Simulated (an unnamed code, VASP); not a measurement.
# Cross-check of AlP between VASP and the unnamed code

One calculation is typed for both programs; each brings its own data sets and cutoff. How far apart do they land? The cell is taken from a series of VASP runs on this material, whose earlier steps may have relaxed, scaled or displaced it; both programs get it as it stands.

Main program and level: unnamed code; plane waves, with VASP 6.6.1 beside it; relaxation of cell and atoms at HSE06.

**1. Set-up**

It takes space group F-43m (No. 216, cubic). Conventional cell: a = 5.473 Å, b = 5.473 Å, c = 5.473 Å, α = 90.00°, β = 90.00°, γ = 90.00°. Nearest to P lie 4 Al at 2.37 Å. Nearest to Al lie 4 P at 2.37 Å. Farther neighbours are not listed.

Structure file:

```
P Al
1.0
     0.00000    2.73633    2.73633
     2.73633    0.00000    2.73633
     2.73633    2.73633    0.00000
P Al
1 1
Direct
  0.25000 0.25000 0.25000
  0.00000 0.00000 0.00000
```

**2. VASP: relaxation of cell and atoms, HSE06**

The relaxed volume is the usual yardstick between codes: its relative difference is about their pressure difference at one cell divided by the bulk modulus.

Lines of VASP's logs that name or quote its potential files are left out.

The run reads the wave functions of an earlier VASP run, which isn't shown here.

The input, INCAR:

```
SYSTEM = AlP
PREC = Accurate
ENCUT = 450
EDIFF = 1E-06
NELM = 100
ISMEAR = 0
SIGMA = 0.03
LREAL = .FALSE.
ALGO = Normal
LHFCALC = .TRUE.
AEXX = 0.25
GGA = PE
HFSCREEN = 0.2
LASPH = .TRUE.
NBANDS = 10
PRECFOCK = Fast
LORBIT = 11
LWAVE = .FALSE.
LCHARG = .FALSE.
KPAR = 8
IBRION = 2
NSW = 50
ISIF = 3
EDIFFG = -0.006
```

The input, POSCAR:

```
AlP
1.0
    0.0000000000      2.7363271380      2.7363271380
    2.7363271380      0.0000000000      2.7363271380
    2.7363271380      2.7363271380      0.0000000000
P Al
1 1
Direct
    0.2500000000      0.2500000000      0.2500000000
    0.0000000000      0.0000000000      0.0000000000
```

The input, KPOINTS:

```
Automatic mesh
0
Gamma
5 5 5
0 0 0
```

PAW data sets: P and Al (PBE family, release 64).

Launch:

```sh
$ mpirun -np 8 vasp_std
```

Numbers of over 12 decimals in the logs are rounded to 6 here.

Output:

```text
[banner, memory and clock lines left out]
running    8 mpi-ranks, on    1 nodes
 distrk:  each k-point on    1 cores,    8 groups
 distr:  one band on    1 cores,    1 groups

 POSCAR found type information on POSCAR P Al
 POSCAR found :  2 types and       2 ions
|                                                                             |
|           W    W    AA    RRRRR   N    N  II  N    N   GGGG   !!!           |
|           W    W   A  A   R    R  NN   N  II  NN   N  G    G  !!!           |
|           W    W  A    A  R    R  N N  N  II  N N  N  G       !!!           |
|           W WW W  AAAAAA  RRRRR   N  N N  II  N  N N  G  GGG   !            |
|           WW  WW  A    A  R   R   N   NN  II  N   NN  G    G                |
|           W    W  A    A  R    R  N    N  II  N    N   GGGG   !!!           |
|                                                                             |
|     For optimal performance we recommend to set                             |
|       NCORE = 2 up to number-of-cores-per-socket                            |
|     NCORE specifies how many cores store one orbital (NPAR=cpu/NCORE).      |
|     This setting can greatly improve the performance of VASP for DFT.       |
|     The default, NCORE=1 might be grossly inefficient on modern             |
|     multi-core architectures or massively parallel machines. Do your        |
|     Unfortunately you need to use the default for GW and RPA                |
|     calculations (for HF NCORE is supported but not extensively tested      |
|     yet).                                                                   |
|                                                                             |

 LDA part: xc-table for (Slater+PW92), standard interpolation
 found WAVECAR, reading the header
 POSCAR, INCAR and KPOINTS ok, starting setup
 FFT: planning ... GRIDC
 FFT: planning ... GRID_SOFT
 FFT: planning ... GRID
 reading WAVECAR
 the WAVECAR file was read successfully
 initial charge from wavefunction
 entering main loop
       N       E                     dE             d eps       ncg     rms          rms(c)
DAV:   1    -0.120105911290E+02   -0.12011E+02   -0.61287E-01   256   0.406E+00    0.887E+00
DAV:   2    -0.120142031448E+02   -0.36120E-02   -0.10837E-02   230   0.673E-01    0.570E+00
DAV:   3    -0.120132917795E+02    0.91137E-03   -0.77758E-04   228   0.156E-01    0.342E+00
DAV:   4    -0.120130143809E+02    0.27740E-03   -0.23929E-04   226   0.764E-02    0.203E+00
DAV:   5    -0.120129280881E+02    0.86293E-04   -0.44480E-05   236   0.368E-02    0.118E+00
DAV:   6    -0.120129003488E+02    0.27739E-04   -0.11506E-05   222   0.209E-02    0.683E-01
DAV:   7    -0.120128919241E+02    0.84248E-05   -0.46127E-06   212   0.133E-02    0.391E-01
DAV:   8    -0.120128898940E+02    0.20301E-05   -0.17130E-06   188   0.828E-03    0.223E-01
DAV:   9    -0.120128896501E+02    0.24388E-06   -0.57086E-07   118   0.502E-03
   1 F= -.12012890E+02 E0= -.12012890E+02  d E =-.120129E+02
 curvature:   0.00 expect dE= 0.000E+00 dE for cont linesearch  0.000E+00
 trial: gam= 0.00000 g(F)=  0.410E-45 g(S)=  0.177E-08 ort = 0.000E+00 (trialstep = 0.100E+01)
 search vector abs. value=  0.187E-08
 reached required accuracy - stopping structural energy minimisation
```

OUTCAR, selected parts (step 2):

```text
ion  position               nearest neighbor table
   1  0.250  0.250  0.250-   2 2.37   2 2.37   2 2.37   2 2.37
   2  0.000  0.000  0.000-   1 2.37   1 2.37   1 2.37   1 2.37

  LATTYP: Found a face centered cubic cell.
 ALAT       =     5.4726542760

 Subroutine GETGRP returns: Found 24 space group operations
 (whereof 24 operations were pure point group operations)

The static configuration has the point symmetry T_d .

 Found     10 irreducible k-points:

   k-points           NKPTS =     10   k-points in BZ     NKDIM =    125   number of bands    NBANDS=     10

   dimension x,y,z NGX =    28 NGY =   28 NGZ =   28
   dimension x,y,z NGXF=    56 NGYF=   56 NGZF=   56

   ENCUT  =  450.0 eV  33.07 Ry    5.75 a.u.   6.69  6.69  6.69*2*pi/ulx,y,z

   NELECT =       8.0000    total number of electrons

 k-points in reciprocal lattice and weights: Automatic mesh
   0.00000000  0.00000000  0.00000000       0.008
   0.20000000  0.00000000  0.00000000       0.064
   0.40000000  0.00000000  0.00000000       0.064
   0.20000000  0.20000000  0.00000000       0.048
   0.40000000  0.20000000  0.00000000       0.192
  -0.40000000  0.20000000  0.00000000       0.192
  -0.20000000  0.20000000  0.00000000       0.096
   0.40000000  0.40000000  0.00000000       0.048
  -0.40000000  0.40000000  0.00000000       0.096
  -0.40000000  0.40000000  0.20000000       0.192

  exchange ACFDT corr.  =         0.00000000  see jH, gK, PRB 81, 115126

 average (electrostatic) potential at core
       1 -79.0833       2 -71.1909

 E-fermi :   4.1613

 k-point     1 :       0.0000    0.0000    0.0000
  band No.  band energies     occupation
      1      -8.6996      2.00000
      2       4.0339      2.00000
      3       4.0339      2.00000
      4       4.0339      2.00000
      5       8.2225      0.00000
      6       9.5353      0.00000
      7       9.5353      0.00000
      8       9.5353      0.00000
      9      14.0648      0.00000
    ...

 k-point     2 :       0.2000    0.0000    0.0000
  band No.  band energies     occupation
      1      -8.2253      2.00000
      2       1.4464      2.00000
      3       3.6849      2.00000
      4       3.6849      2.00000
      5       8.4276      0.00000
      6      10.1038      0.00000
      7      10.1038      0.00000
      8      11.2202      0.00000
      9      13.3252      0.00000
    ...

 k-point     3 :       0.4000    0.0000    0.0000
  band No.  band energies     occupation
      1      -7.1283      2.00000
      2      -1.5164      2.00000
      3       3.2561      2.00000
      4       3.2561      2.00000
      5       7.7736      0.00000
      6       9.9063      0.00000
      7       9.9063      0.00000
      8      13.3182      0.00000
      9      15.4032      0.00000
    ...

  Total        0.0001563      0.0001563      0.0001563      0.0000000      0.0000000      0.0000000
  in kB        0.0061130      0.0061130      0.0061130      0.0000000      0.0000000      0.0000000
  external PRESSURE =       0.0061130 kB  Pullay stress =       0.0000000 kB

  energy-cutoff  :      450.00
  volume of cell :       40.98
      direct lattice vectors                 reciprocal lattice vectors
     0.000000000  2.736327138  2.736327138    -0.182726690  0.182726690  0.182726690
     2.736327138  0.000000000  2.736327138     0.182726690 -0.182726690  0.182726690
     2.736327138  2.736327138  0.000000000     0.182726690  0.182726690 -0.182726690

 POSITION                                       TOTAL-FORCE (eV/Angst)
 -----------------------------------------------------------------------------------
      1.36816      1.36816      1.36816         0.000000      0.000000      0.000000
      0.00000      0.00000      0.00000        -0.000000     -0.000000     -0.000000
 -----------------------------------------------------------------------------------
    total drift:                               -0.000001     -0.000001     -0.000001

  FREE ENERGIE OF THE ION-ELECTRON SYSTEM (eV)
  ---------------------------------------------------
  free  energy   TOTEN  =       -12.0128896501 eV

  energy  without entropy=      -12.0128896501  energy(sigma->0) =      -12.01288965

 reached required accuracy - stopping structural energy minimisation

 total charge
# of ion       s       p       d       tot
------------------------------------------
    1        1.003   1.614   0.000   2.617
    2        0.448   0.399   0.000   0.847
--------------------------------------------------
tot          1.452   2.013   0.000   3.464

[... 3 further parts left out ...]
```

(Continued in part 2 of 2.)

[Lines on the potential files, build, host, timing and source positions are cut from VASP's logs without a mark.]

[Logs are printed without paths, hosts, clocks, repeated set-up lines and the standing remarks that a program may print on its own settings, such as how far it seeks lower states.]

[Hosts, paths, dates, database ids (printed as entryN), source tags and the programs' standing remarks are cut or masked in the printed files.]
